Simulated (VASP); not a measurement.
# Gap, carriers and strain in BaS, part 5 of 9

Aim: the gap of BaS, the masses at its band edges and their response to strain. The start is a cell from a database of measured crystal structures.

VASP 6.6.1, plane waves and PAW; the level of theory is named at each step.

So far, least gap on mesh and path (eV): step 3 (bands on a dense mesh, PBE) 2.11; step 5 (bands with spin-orbit coupling, PBE, spin-orbit coupling) 2.06.

**7. Dielectric tensor, Born charges and zone-centre modes (continued)**

Level of this step: PBE; plane waves and PAW (Ba_sv, S) (VASP).

Lines of the infrared spectrum (strongest = 100):

```
position (cm⁻¹)  lines merged  squared mode dipole, relative
            149             3                            100
```

Transverse limit, no LO-TO splitting. Modes at Γ, with each element's share of the kinetic energy:

```
mode  frequency (cm⁻¹)  symmetry      IR  Ba %  S %
   1               0.0  acoustic  1.1e-8    81   19
   2               0.0  acoustic  1.1e-8    81   19
   3               0.0  acoustic  1.1e-8    81   19
   4             148.9       T1u    0.26    19   81
   5             148.9       T1u    0.26    19   81
   6             148.9       T1u    0.26    19   81
```

Displacements in mode 4 (148.9 cm⁻¹), the largest set to 1:
```
Ba1  0.00  0.00 -0.23
S2   0.00  0.00  1.00
```

**8. Bands on the mesh of the strain series**

The unstrained gap is taken on the mesh of the strained cells, so that mesh errors cancel.

INCAR

```
SYSTEM = BaS
PREC = Accurate
ENCUT = 400
EDIFF = 1E-06
NELM = 100
ISMEAR = 0
SIGMA = 0.02
LREAL = .FALSE.
ALGO = Normal
GGA = PE
NBANDS = 20
LORBIT = 11
LWAVE = .FALSE.
LCHARG = .FALSE.
KPAR = 4
ISIF = 2
```

POSCAR

```
BaS
1.0
    0.0000000000      3.1937500000      3.1937500000
    3.1937500000      0.0000000000      3.1937500000
    3.1937500000      3.1937500000      0.0000000000
Ba S
1 1
Direct
    0.0000000000      0.0000000000      0.0000000000
    0.5000000000      0.5000000000      0.5000000000
```

KPOINTS

```
Automatic mesh
0
Gamma
8 8 8
0 0 0
```

KPOINTS_OPT

```
Line mode
16
Line-mode
Reciprocal
  0.00000000   0.00000000   0.00000000 GAMMA
  0.50000000   0.00000000   0.50000000 X

  0.50000000   0.00000000   0.50000000 X
  0.50000000   0.25000000   0.75000000 W

  0.50000000   0.25000000   0.75000000 W
  0.37500000   0.37500000   0.75000000 K

  0.37500000   0.37500000   0.75000000 K
  0.00000000   0.00000000   0.00000000 GAMMA

  0.00000000   0.00000000   0.00000000 GAMMA
  0.50000000   0.50000000   0.50000000 L

  0.50000000   0.50000000   0.50000000 L
  0.62500000   0.25000000   0.62500000 U

  0.62500000   0.25000000   0.62500000 U
  0.50000000   0.25000000   0.75000000 W

  0.50000000   0.25000000   0.75000000 W
  0.50000000   0.50000000   0.50000000 L

  0.50000000   0.50000000   0.50000000 L
  0.37500000   0.37500000   0.75000000 K

  0.62500000   0.25000000   0.62500000 U
  0.50000000   0.00000000   0.50000000 X
```

PAW data sets: Ba_sv and S (PBE family, release 64).

Command:

```sh
> mpirun -np 4 vasp_std
```

Log:

```text
[... set-up lines as in an earlier step ...]
 entering main loop
       N       E                     dE             d eps       ncg     rms          rms(c)
DAV:   1     0.639784572319E+02    0.63978E+02   -0.56465E+03  1160   0.562E+02
DAV:   2    -0.716156191636E+01   -0.71140E+02   -0.65103E+02  1544   0.132E+02
DAV:   3    -0.106059764817E+02   -0.34444E+01   -0.34158E+01  1484   0.270E+01
DAV:   4    -0.106638122710E+02   -0.57836E-01   -0.57802E-01  1456   0.367E+00
DAV:   5    -0.106653599829E+02   -0.15477E-02   -0.15477E-02  1424   0.519E-01    0.481E+00
DAV:   6    -0.101671789658E+02    0.49818E+00   -0.39450E-01  1324   0.370E+00    0.334E+00
DAV:   7    -0.101691536273E+02   -0.19747E-02   -0.16374E-01  1492   0.184E+00    0.205E+00
DAV:   8    -0.101846570318E+02   -0.15503E-01   -0.22727E-02  1336   0.898E-01    0.386E-01
DAV:   9    -0.101830385715E+02    0.16185E-02   -0.27554E-03  1320   0.307E-01    0.125E-01
DAV:  10    -0.101839118390E+02   -0.87327E-03   -0.11526E-03  1244   0.170E-01    0.243E-02
DAV:  11    -0.101839267444E+02   -0.14905E-04   -0.47607E-05  1464   0.342E-02    0.100E-02
DAV:  12    -0.101839292594E+02   -0.25150E-05   -0.39688E-06  1308   0.968E-03    0.623E-03
DAV:  13    -0.101839296318E+02   -0.37245E-06   -0.15760E-06  1268   0.600E-03
   1 F= -.10183930E+02 E0= -.10183930E+02  d E =-.102684E-30
 Start KPOINTS_OPT (optional k-point list driver)
k-point batch [1-29\160]
       N       E                     dE             ncg
DAV:   1    -0.132364214191E+04   -0.10876E+05     1160
DAV:   2    -0.336839716936E+04   -0.20448E+04     1508
DAV:   3    -0.346561815251E+04   -0.97221E+02     1548
DAV:   4    -0.346706313038E+04   -0.14450E+01     1496
DAV:   5    -0.346709816579E+04   -0.35035E-01     1472
DAV:   6    -0.346709915156E+04   -0.98577E-03     1468
DAV:   7    -0.346709918247E+04   -0.30910E-04     1460
DAV:   8    -0.346709918343E+04   -0.96480E-06      952
[...]
k-point batch [146-160\160]
       N       E                     dE             ncg
DAV:   1     0.522713722394E+04   -0.74897E+04      600
DAV:   2     0.424722481562E+04   -0.97991E+03      772
DAV:   3     0.420226473940E+04   -0.44960E+02      784
DAV:   4     0.420157872010E+04   -0.68602E+00      752
DAV:   5     0.420156026983E+04   -0.18450E-01      772
DAV:   6     0.420155971508E+04   -0.55475E-03      752
DAV:   7     0.420155969669E+04   -0.18390E-04      768
DAV:   8     0.420155969609E+04   -0.60479E-06      584
```

Elapsed: 13 s, on 4 MPI ranks of Intel Xeon 6975P-C (Granite Rapids), shared host; peak memory 0.74 GiB; 49 s of CPU time.

From OUTCAR (step 8):

```text
   k-points           NKPTS =     29   k-points in BZ     NKDIM =     29   number of bands    NBANDS=     20

   NELECT =      16.0000    total number of electrons

 E-fermi :   1.6111

 k-point     1 :       0.0000    0.0000    0.0000
  band No.  band energies     occupation
    ...
      4      -9.6751      2.00000
      5      -8.9072      2.00000
      6       1.4540      2.00000
      7       1.4540      2.00000
      8       1.4540      2.00000
      9       5.0516      0.00000
     10       5.3221      0.00000
     11       5.3221      0.00000
     12       5.3221      0.00000
     13       6.2488      0.00000
    ...

  Total        0.5818840      0.5818840      0.5818840      0.0000000      0.0000000     -0.0000000
  in kB       14.3091640     14.3091640     14.3091640      0.0000000      0.0000000     -0.0000000
  external PRESSURE =      14.3091640 kB  Pullay stress =       0.0000000 kB

 POSITION                                       TOTAL-FORCE (eV/Angst)
 -----------------------------------------------------------------------------------
      0.00000      0.00000      0.00000         0.000000     -0.000000     -0.000000
      3.19375      3.19375      3.19375        -0.000000      0.000000      0.000000
 -----------------------------------------------------------------------------------
    total drift:                               -0.000000      0.000000      0.000000

  FREE ENERGIE OF THE ION-ELECTRON SYSTEM (eV)
  ---------------------------------------------------
  free  energy   TOTEN  =       -10.1839296318 eV

  energy  without entropy=      -10.1839296318  energy(sigma->0) =      -10.18392963

[... 8 parts as in an earlier step ...]

[... 8 further parts left out ...]
```

This step gave:

- SCF cycles: 13
- bands: 20
- irreducible k-points: 29
- free energy (TOTEN): -10.18 eV
- Fermi energy: 1.611 eV
- pressure: 1.431 GPa
- least gap on mesh and path: 2.107 eV
- least direct gap on mesh and path: 2.243 eV

The electronic bands at the labelled points (eV, zero at the valence-band top; v1 is the highest filled band, c1 the lowest empty one):

```
          point     v3     v2     v1    c1    c2    c3    c4
              Γ   0.00   0.00   0.00  3.60  3.87  3.87  3.87
0.53 of the way  -1.29  -0.17  -0.17  2.71  4.81  5.35  5.94
              X  -0.52  -0.14  -0.14  2.11  5.93  6.03  7.49
0.47 of the way  -0.61  -0.53  -0.29  2.68  6.09  6.29  6.82
              W  -1.12  -0.49  -0.49  4.29  4.29  6.30  6.88
0.47 of the way  -1.05  -0.53  -0.52  3.60  5.17  6.40  7.00
              K  -0.95  -0.61  -0.54  3.29  5.96  6.60  6.76
0.47 of the way  -1.47  -0.93  -0.36  4.14  4.83  5.09  6.05
              Γ   0.00   0.00   0.00  3.60  3.87  3.87  3.87
0.47 of the way  -1.05  -0.57  -0.57  4.05  4.65  4.65  5.22
              L  -1.94  -1.09  -1.09  5.54  5.69  6.31  6.31
0.47 of the way  -1.61  -0.95  -0.87  4.66  5.41  6.31  6.97
              U  -0.95  -0.61  -0.54  3.29  5.96  6.60  6.76
0.47 of the way  -1.04  -0.53  -0.53  3.53  5.30  6.43  7.03
              W  -1.12  -0.49  -0.49  4.29  4.29  6.30  6.88
0.47 of the way  -1.44  -0.83  -0.75  4.64  4.80  6.72  6.85
              L  -1.94  -1.09  -1.09  5.54  5.69  6.31  6.31
0.47 of the way  -1.61  -0.95  -0.87  4.66  5.41  6.31  6.97
              K  -0.95  -0.61  -0.54  3.29  5.96  6.60  6.76
      jump to U  -0.95  -0.61  -0.54  3.29  5.96  6.60  6.76
0.53 of the way  -0.53  -0.38  -0.27  2.40  6.26  6.29  6.93
              X  -0.52  -0.14  -0.14  2.11  5.93  6.03  7.49
```

Of the projections kept (Ba, S), the largest for each band there; the rest of the weight can lie on other orbitals:

```
point      v3      v2      v1       c1       c2       c3       c4
    Γ  S 0.97  S 0.97  S 0.97  Ba 0.50  Ba 1.00  Ba 1.00  Ba 1.00
    X  S 0.79  S 0.90  S 0.90  Ba 1.00  Ba 1.00  Ba 0.79  Ba 1.00
    W  S 0.85  S 0.81  S 0.81  Ba 0.80  Ba 0.80  Ba 0.87  Ba 1.00
    K  S 0.82  S 0.84  S 0.79  Ba 0.86  Ba 0.77  Ba 0.86  Ba 1.00
    Γ  S 0.97  S 0.97  S 0.97  Ba 0.50  Ba 1.00  Ba 1.00  Ba 1.00
    L  S 0.80  S 0.80  S 0.80  Ba 0.67  Ba 0.77  Ba 0.93  Ba 0.93
```

The electronic bands as a text plot (rows in eV, shown from -1.9 to 8.1 only):

```
    7.9 |       +       ++  ++          +    + +     +      ++
    7.5 |   +   ++++++++               +      +  ++++        ++++
    7.1 |      +  + +++++    +              +  ++++++++   ++  ++
    6.6 |          +    ++    +       +    + ++++   ++ + +  +++
    6.2 |  +  +  +++++++  ++++++       +++++++   +++  ++++++  +++
    5.8 |    + ++++     ++ +   +     +  +++   ++        +    +  +
    5.4 | +  +++    +     + + + +   + ++ +++++  +     +++++++
    5.0 |++++++      + +   + + +++++ ++ +        +   ++   +
    4.5 |  ++         +    ++ ++     + +    +      +++     +
    4.1 | ++          +   +  + ++  ++++      +    +         +
    3.7 |++          + + +    +++++++         +  +
    3.3 |  +        +   +                      ++            +
    2.9 |   ++                                                +
    2.5 |     ++   +                                           +
    2.0 |       +++                                             +
    1.6 |
    1.2 |
    0.8 |
    0.4 |
   -0.1 |***********          *******                           *
   -0.5 | *     ************** **   ***       *******       *****
   -0.9 |  *   *    ** *********     * ***********  ***********
   -1.3 |   ***       *  **  **       *      *    ***       *
   -1.7 |                  **          ******        *******
         Γ       X    W  K        Γ      L     U  W     L   K|U X
```

The path shows an indirect gap of 2.11 eV (valence top at Γ, conduction bottom at X). The least direct gap is 2.24 eV.

**9. Strained cell, atoms relaxed, strain hydrostatic -0.5 %**

Strain can move atoms inside the cell where symmetry leaves them free, so a relaxation comes before the gap is read.

INCAR, as its differences from that of step 8:

```diff
@@ -10,3 +10,3 @@
 GGA = PE
-NBANDS = 20
+NBANDS = 14
 LORBIT = 11
@@ -15,2 +15,5 @@
 KPAR = 4
+IBRION = 2
+NSW = 30
 ISIF = 2
+EDIFFG = -0.003
```

POSCAR

```
BaS
1.0
    0.0000000000      3.1777812500      3.1777812500
    3.1777812500      0.0000000000      3.1777812500
    3.1777812500      3.1777812500      0.0000000000
Ba S
1 1
Direct
    0.0000000000      0.0000000000      0.0000000000
    0.5000000000      0.5000000000      0.5000000000
```

KPOINTS is that of step 8.

Command:

```sh
> mpirun -np 4 vasp_std
```

Log:

```text
[... set-up lines as in an earlier step ...]
 entering main loop
       N       E                     dE             d eps       ncg     rms          rms(c)
DAV:   1     0.739472047948E+02    0.73947E+02   -0.59684E+03   812   0.810E+02
DAV:   2    -0.642493303740E+01   -0.80372E+02   -0.73150E+02  1078   0.161E+02
DAV:   3    -0.105693562810E+02   -0.41444E+01   -0.41154E+01  1076   0.394E+01
DAV:   4    -0.106469327310E+02   -0.77576E-01   -0.77542E-01  1036   0.562E+00
DAV:   5    -0.106496558799E+02   -0.27231E-02   -0.27231E-02  1140   0.811E-01    0.491E+00
DAV:   6    -0.101561129158E+02    0.49354E+00   -0.78676E-01   980   0.526E+00    0.340E+00
DAV:   7    -0.101584930447E+02   -0.23801E-02   -0.21308E-01  1066   0.255E+00    0.213E+00
DAV:   8    -0.101713267511E+02   -0.12834E-01   -0.25653E-02   898   0.110E+00    0.216E-01
DAV:   9    -0.101719834747E+02   -0.65672E-03   -0.40876E-03  1052   0.457E-01    0.137E-01
DAV:  10    -0.101727991804E+02   -0.81571E-03   -0.93515E-04   860   0.199E-01    0.418E-02
DAV:  11    -0.101728917644E+02   -0.92584E-04   -0.12329E-04   992   0.668E-02    0.153E-02
DAV:  12    -0.101728953928E+02   -0.36284E-05   -0.72778E-06   956   0.177E-02    0.602E-03
DAV:  13    -0.101728952498E+02    0.14300E-06   -0.32561E-07   742   0.367E-03
   1 F= -.10172895E+02 E0= -.10172895E+02  d E =-.101729E+02
 curvature:   0.00 expect dE= 0.000E+00 dE for cont linesearch  0.000E+00
 trial: gam= 0.00000 g(F)=  0.623E-64 g(S)=  0.000E+00 ort = 0.000E+00 (trialstep = 0.100E+01)
 search vector abs. value=  0.100E-09
 reached required accuracy - stopping structural energy minimisation
```

It took 3.4 s on 4 MPI ranks; peak memory 0.64 GiB.

OUTCAR, selected parts (step 9):

```text
   ENCUT  =  400.0 eV  29.40 Ry    5.42 a.u.   7.33  7.33  7.33*2*pi/ulx,y,z

   NELECT =      16.0000    total number of electrons

 E-fermi :   1.6389

 k-point     1 :       0.0000    0.0000    0.0000
  band No.  band energies     occupation
    ...
      4      -9.5471      2.00000
      5      -8.8516      2.00000
      6       1.5330      2.00000
      7       1.5330      2.00000
      8       1.5330      2.00000
      9       5.2048      0.00000
     10       5.4024      0.00000
     11       5.4024      0.00000
     12       5.4024      0.00000
     13       6.3451      0.00000
    ...

  Total        0.8686417      0.8686417      0.8686417      0.0000000      0.0000000      0.0000000
  in kB       21.6844918     21.6844918     21.6844918      0.0000000      0.0000000      0.0000000
  external PRESSURE =      21.6844918 kB  Pullay stress =       0.0000000 kB

 POSITION                                       TOTAL-FORCE (eV/Angst)
 -----------------------------------------------------------------------------------
      0.00000      0.00000      0.00000        -0.000000     -0.000000     -0.000000
      3.17778      3.17778      3.17778         0.000000      0.000000      0.000000
 -----------------------------------------------------------------------------------
    total drift:                               -0.000000      0.000000      0.000000

  FREE ENERGIE OF THE ION-ELECTRON SYSTEM (eV)
  ---------------------------------------------------
  free  energy   TOTEN  =       -10.1728952498 eV

  energy  without entropy=      -10.1728952498  energy(sigma->0) =      -10.17289525

[... 5 parts as in an earlier step ...]

[... 12 further parts left out ...]
```

CONTCAR:

```
BaS
   1.00000000000000
     0.0000000000000000    3.1777812499999998    3.1777812499999998
     3.1777812499999998    0.0000000000000000    3.1777812499999998
     3.1777812499999998    3.1777812499999998    0.0000000000000000
  Ba              S
     1     1
Direct
     0.0000000000000000    0.0000000000000000    0.0000000000000000
     0.5000000000000000    0.5000000000000000    0.5000000000000000
```

The forces vanish from the start, and no atom moves.

Numbers from this step:

* bands: 14
* free energy (TOTEN): -10.17 eV
* Fermi energy: 1.639 eV
* pressure: 2.168 GPa
* gap on the k-mesh: 2.081 eV
* least direct gap on the k-mesh: 2.209 eV

(Continued in part 6 of 9.)

[Lines on the potential files, build, host, timing and source positions are cut from VASP's logs without a mark.]

[Logs are printed without paths, hosts, clocks, repeated set-up lines and the standing remarks that a program may print on its own settings, such as how far it seeks lower states.]

[Hosts, paths, dates, database ids (printed as entryN), source tags and the programs' standing remarks are cut or masked in the printed files.]

[In band tables of VASP the shares of atoms and orbitals are scaled to a sum of 1 inside the atoms' spheres.]
